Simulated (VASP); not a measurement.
# TiPd3 (Pm-3m) in VASP: single point with r2SCAN

Aim: the single point of TiPd3 with r2SCAN.

All numbers are computed with VASP 6.6.1; they aren't measurements. Logs are shortened: lines on timing, memory, paths and dates and some standing lists are left out, and cuts for length are marked.

### Step 1. The cell of the first run

The structure is cubic, space group Pm-3m (No. 221). Conventional cell: a = 3.816 Å, b = 3.816 Å, c = 3.816 Å, α = 90.00°, β = 90.00°, γ = 90.00°. Ti (site symmetry m-3m) has 12 Pd at 2.70 Å within 3.6 Å. Pd (site symmetry 4/mmm) has 4 Ti at 2.70 Å and 8 Pd at 2.70 Å within 3.6 Å.

### Step 2. Single point, r2SCAN

Contents of POSCAR:

```
TiPd3
1.0
    3.8158673000      0.0000000000      0.0000000000
    0.0000000000      3.8158673000      0.0000000000
    0.0000000000      0.0000000000      3.8158673000
Ti Pd
1 3
Direct
    0.0000000000      0.0000000000      0.0000000000
    0.0000000000      0.5000000000      0.5000000000
    0.5000000000      0.0000000000      0.5000000000
    0.5000000000      0.5000000000      0.0000000000
```

Contents of INCAR.step1:

```
SYSTEM = TiPd3
ALGO = Normal ; EDIFF = 1E-5
ENCUT = 690 ; GGA = PE
GGA_COMPAT = .FALSE. ; ISMEAR = -1
LASPH = .TRUE. ; LCHARG = .FALSE.
LREAL = .FALSE. ; LWAVE = .TRUE.
NBANDS = 41 ; NELM = 120
PREC = Accurate ; SIGMA = 0.1
```

Contents of INCAR.step2:

```
SYSTEM = TiPd3
ALGO = Normal ; EDIFF = 1E-6
ENCUT = 690 ; GGA_COMPAT = .FALSE.
ISIF = 2 ; ISMEAR = -1
ISTART = 1 ; LASPH = .TRUE.
LCHARG = .FALSE. ; LMIXTAU = .TRUE.
LREAL = .FALSE. ; LWAVE = .FALSE.
METAGGA = R2SCAN ; NBANDS = 41
NELM = 120 ; PREC = Accurate
SIGMA = 0.1
```

Contents of KPOINTS:

```
k-points
0
G
  9 9 9
  0 0 0
```

Potentials or basis: VASP PAW PBE potentials, release 64 (Ti_sv, Pd_sv_GW).

The run is started by

```sh
> cat potpaw_PBE.64/Ti_sv/POTCAR potpaw_PBE.64/Pd_sv_GW/POTCAR > POTCAR
> cp INCAR.step1 INCAR
> mpirun -np 1 vasp_std > vasp.out
> cp INCAR.step2 INCAR
> mpirun -np 1 vasp_std > vasp.out
```

OUTCAR:

```text
SYSTEM = TiPd3
   EDIFF = 1E-6
   ENCUT = 690
   ISIF = 2
   ISMEAR = -1
   ISTART = 1
   LASPH = .TRUE.
   LREAL = .FALSE.
   METAGGA = R2SCAN
   NELM = 120
   PREC = Accurate

 ion  position               nearest neighbor table
   1  0.000  0.000  0.000-   2 2.70   3 2.70   4 2.70   2 2.70   3 2.70   2 2.70   4 2.70   2 2.70
                             3 2.70   4 2.70   3 2.70   4 2.70
   2  0.000  0.500  0.500-   1 2.70   1 2.70   1 2.70   1 2.70
   3  0.500  0.000  0.500-   1 2.70   1 2.70   1 2.70   1 2.70
   4  0.500  0.500  0.000-   1 2.70   1 2.70   1 2.70   1 2.70

  LATTYP: Found a simple cubic cell.
 ALAT       =     3.8158673000

  Lattice vectors:

 A1 = (   3.8158673000,   0.0000000000,   0.0000000000)
 A2 = (   0.0000000000,   3.8158673000,   0.0000000000)
 A3 = (   0.0000000000,   0.0000000000,   3.8158673000)

Analysis of symmetry for initial positions (statically):
=====================================================================
 Subroutine PRICEL returns:
 Original cell was already a primitive cell.

 Routine SETGRP: Setting up the symmetry group for a
 simple cubic supercell.

 Subroutine GETGRP returns: Found 48 space group operations
 (whereof 48 operations were pure point group operations)
 out of a pool of 48 trial point group operations.

The static configuration has the point symmetry O_h .

Analysis of symmetry for dynamics (positions and initial velocities):
=====================================================================
 Subroutine PRICEL returns:
 Original cell was already a primitive cell.

 Routine SETGRP: Setting up the symmetry group for a
 simple cubic supercell.

 Subroutine GETGRP returns: Found 48 space group operations
 (whereof 48 operations were pure point group operations)
 out of a pool of 48 trial point group operations.

The dynamic configuration has the point symmetry O_h .

 Subroutine INISYM returns: Found 48 space group operations
 (whereof 48 operations are pure point group operations),
 and found     1 'primitive' translations

----------------------------------------------------------------------------------------

                                     Primitive cell

  volume of cell :      55.5622

  direct lattice vectors                    reciprocal lattice vectors
     3.815867300  0.000000000  0.000000000     0.262063621  0.000000000  0.000000000
     0.000000000  3.815867300  0.000000000     0.000000000  0.262063621  0.000000000
     0.000000000  0.000000000  3.815867300     0.000000000  0.000000000  0.262063621

  length of vectors
[... 88 lines left out ...]
   EDIFFG = 0.1E-04   stopping-criterion for IOM
   NSW    =      0    number of steps for IOM
   IBRION =     -1    ionic relax: 0-MD 1-quasi-New 2-CG
   NFREE  =      0    steps in history (QN), initial steepest desc. (CG)
   ISIF   =      2    stress and relaxation
   ISYM   =      2    0-nonsym 1-usesym 2-fastsym
   POTIM  = 0.5000    time-step for ionic-motion
   TEBEG  =    0.0;   TEEND  =   0.0 temperature during run
   PSTRESS=    0.0 pullay stress
   NELECT =      66.0000    total number of electrons
   NUPDOWN=      -1.0000    fix difference up-down
   EMIN   =  10.00;   EMAX   =-10.00  energy-range for DOS
   EFERMI =   0.00;   METHOD = LEGACY
   ISMEAR =    -1;   SIGMA  =   0.10  broadening in eV -4-tet -1-fermi 0-gaus
   EFERMI_NEDOS =   21; number of points for ismear=-14 and -15
   IALGO  =     38    algorithm
   IMIX   =      4    mixing-type and parameters
     AMIX     =   0.40;   BMIX     =  1.00
     AMIX_MAG =   1.60;   BMIX_MAG =  1.00
  volume/ion in A,a.u.               =      13.89        93.74
  Fermi-wavevector in a.u.,A,eV,Ry     =   1.733789  3.276386 40.899438  3.006024
  Thomas-Fermi vector in A             =   2.807708
   LORBIT       =      0    0 simple, 1 ext, 2 COOP (PROOUT), +10 PAW based schemes
   METAGGA = R2SCAN    functional components
   LHFCALC =     F    Hartree Fock is set to
   AEXX    =    0.0000 exact exchange contribution
   IVDW    =     0    specifies the selected vdW correction
   LEPSILON=     F    determine dielectric tensor
   LRPA    =     F    only Hartree local field effects (RPA)
 non-spin polarized calculation
  energy-cutoff  :      690.00
  volume of cell :       55.56
 maximum number of plane-waves:      2316
 NGX is ok and might be reduce to    36
   NGX = 17   NGY = 17   NGZ = 17

 number of electron      66.0000000 magnetization

 Free energy of the ion-electron system (eV)
  ---------------------------------------------------
  ext. energy  EPLUGINS =         0.00000000
  ---------------------------------------------------
  free energy    TOTEN  =       -79.90270792 eV

  energy without entropy =      -79.85970050  energy(sigma->0) =      -79.88120421

 E-fermi :  10.6246     XC(G=0): -14.6827

 val. band max:       10.6034348672   @ k =   0.4444   0.0000   0.0000
 cond. band min:      10.7372917996   @ k =   0.4444   0.1111   0.0000
 fundamental gap:      0.1338569324
 Fermi energy:        10.6245632505

 k-point     1 :       0.0000    0.0000    0.0000
  band No.  band energies     occupation
      1     -77.0640      2.00000
      2     -76.9861      2.00000
      3     -76.9861      2.00000
      4     -49.8964      2.00000
      5     -42.1096      2.00000
      6     -42.1096      2.00000
[... 1045 lines left out ...]
     40      15.5584      0.00000
     41      19.6808      0.00000

 [... further k-points ...]

------------------------ aborting loop because EDIFF is reached ----------------------------------------

  FORCE on cell =-STRESS in cart. coord.  units (eV):
  Direction    XX          YY          ZZ          XY          YZ          ZX
  --------------------------------------------------------------------------------------
  -------------------------------------------------------------------------------------
  Total        4.9556564      4.9556564      4.9556564     -0.0000000     -0.0000000     -0.0000000
  in kB      142.8999186    142.8999186    142.8999186     -0.0000000     -0.0000000     -0.0000000
  external PRESSURE =     142.8999186 kB  Pullay stress =       0.0000000 kB

 VOLUME and BASIS-vectors are now :
 -----------------------------------------------------------------------------
  energy-cutoff  :      690.00
  volume of cell :       55.56
      direct lattice vectors                 reciprocal lattice vectors
     3.815867300  0.000000000  0.000000000     0.262063621  0.000000000  0.000000000
     0.000000000  3.815867300  0.000000000     0.000000000  0.262063621  0.000000000
     0.000000000  0.000000000  3.815867300     0.000000000  0.000000000  0.262063621

 POSITION                                       TOTAL-FORCE (eV/Angst)
 -----------------------------------------------------------------------------------
      0.00000      0.00000      0.00000         0.000000      0.000000      0.000000
      0.00000      1.90793      1.90793         0.000000      0.000000      0.000000
      1.90793      0.00000      1.90793         0.000000      0.000000      0.000000
      1.90793      1.90793      0.00000         0.000000      0.000000      0.000000
 -----------------------------------------------------------------------------------
    total drift:                                0.000000      0.000000      0.000000

  FREE ENERGIE OF THE ION-ELECTRON SYSTEM (eV)
  ---------------------------------------------------
  free  energy   TOTEN  =       -79.9027079223 eV

  energy  without entropy=      -79.8597004953  energy(sigma->0) =      -79.88120421
```

OUTCAR.step1:

```text
SYSTEM = TiPd3
   EDIFF = 1E-5
   ENCUT = 690
   GGA = PE
   ISMEAR = -1
   LASPH = .TRUE.
[... 1285 lines left out ...]
      0.00000      1.90793      1.90793         0.000000      0.000000      0.000000
      1.90793      0.00000      1.90793         0.000000      0.000000      0.000000
      1.90793      1.90793      0.00000         0.000000      0.000000      0.000000
 -----------------------------------------------------------------------------------
    total drift:                                0.000000      0.000000      0.000000

  FREE ENERGIE OF THE ION-ELECTRON SYSTEM (eV)
  ---------------------------------------------------
  free  energy   TOTEN  =       -21.4568910199 eV

  energy  without entropy=      -21.4104795026  energy(sigma->0) =      -21.43368526
```

OSZICAR.step1:

```text
N       E                     dE             d eps       ncg     rms          rms(c)
DAV:   1     0.181762416763E+04    0.18176E+04   -0.42166E+04  2870   0.268E+03
DAV:   2     0.209058278793E+03   -0.16086E+04   -0.15516E+04  2870   0.114E+03
DAV:   3    -0.626470000469E+01   -0.21532E+03   -0.19692E+03  4593   0.414E+02
DAV:   4    -0.248610526509E+02   -0.18596E+02   -0.17722E+02  4827   0.150E+02
DAV:   5    -0.257635914450E+02   -0.90254E+00   -0.89542E+00  4604   0.285E+01    0.848E+01
DAV:   6    -0.226512314865E+02    0.31124E+01   -0.22313E+01  4228   0.621E+01    0.344E+01
DAV:   7    -0.276432730814E+02   -0.49920E+01   -0.28502E+01  5003   0.460E+01    0.330E+01
DAV:   8    -0.220946249937E+02    0.55486E+01   -0.37996E+01  4507   0.524E+01    0.127E+01
DAV:   9    -0.216495502704E+02    0.44507E+00   -0.12849E+00  3990   0.100E+01    0.419E+00
DAV:  10    -0.214931302242E+02    0.15642E+00   -0.17939E-01  4648   0.333E+00    0.148E+00
DAV:  11    -0.214602770001E+02    0.32853E-01   -0.48558E-02  4602   0.149E+00    0.594E-01
DAV:  12    -0.214662826775E+02   -0.60057E-02   -0.52813E-02  4523   0.183E+00    0.789E-01
DAV:  13    -0.214577974500E+02    0.84852E-02   -0.11760E-02  4239   0.109E+00    0.271E-01
DAV:  14    -0.214569062254E+02    0.89122E-03   -0.16630E-03  4561   0.347E-01    0.868E-02
DAV:  15    -0.214568916721E+02    0.14553E-04   -0.22170E-04  4357   0.124E-01    0.331E-02
DAV:  16    -0.214569113271E+02   -0.19655E-04   -0.20028E-05  2370   0.520E-02    0.338E-02
DAV:  17    -0.214568907690E+02    0.20558E-04   -0.26545E-05  2608   0.576E-02    0.647E-03
DAV:  18    -0.214568910199E+02   -0.25089E-06   -0.24995E-06  1553   0.171E-02
   1 F= -.21456891E+02 E0= -.21433685E+02  d E =-.464115E-01
```

Run time: 8.6 min. Hardware: 1 thread of AMD EPYC 7R13 (Zen 3), shared host; peak memory 0.28 GiB.

What came out:

```yaml
Free_energy: -79.9027 eV
Pressure: 14.3 GPa
Band_gap_on_the_k_mesh: zero (bands 33 and 34 overlap by 1.42 eV)
```

Caveat: the cell stands under pressure; the PAW data sets were made with another functional, which shifts forces and pressure a little.

The gap in the log of VASP goes by the Fermi energy; the results here count the filled bands.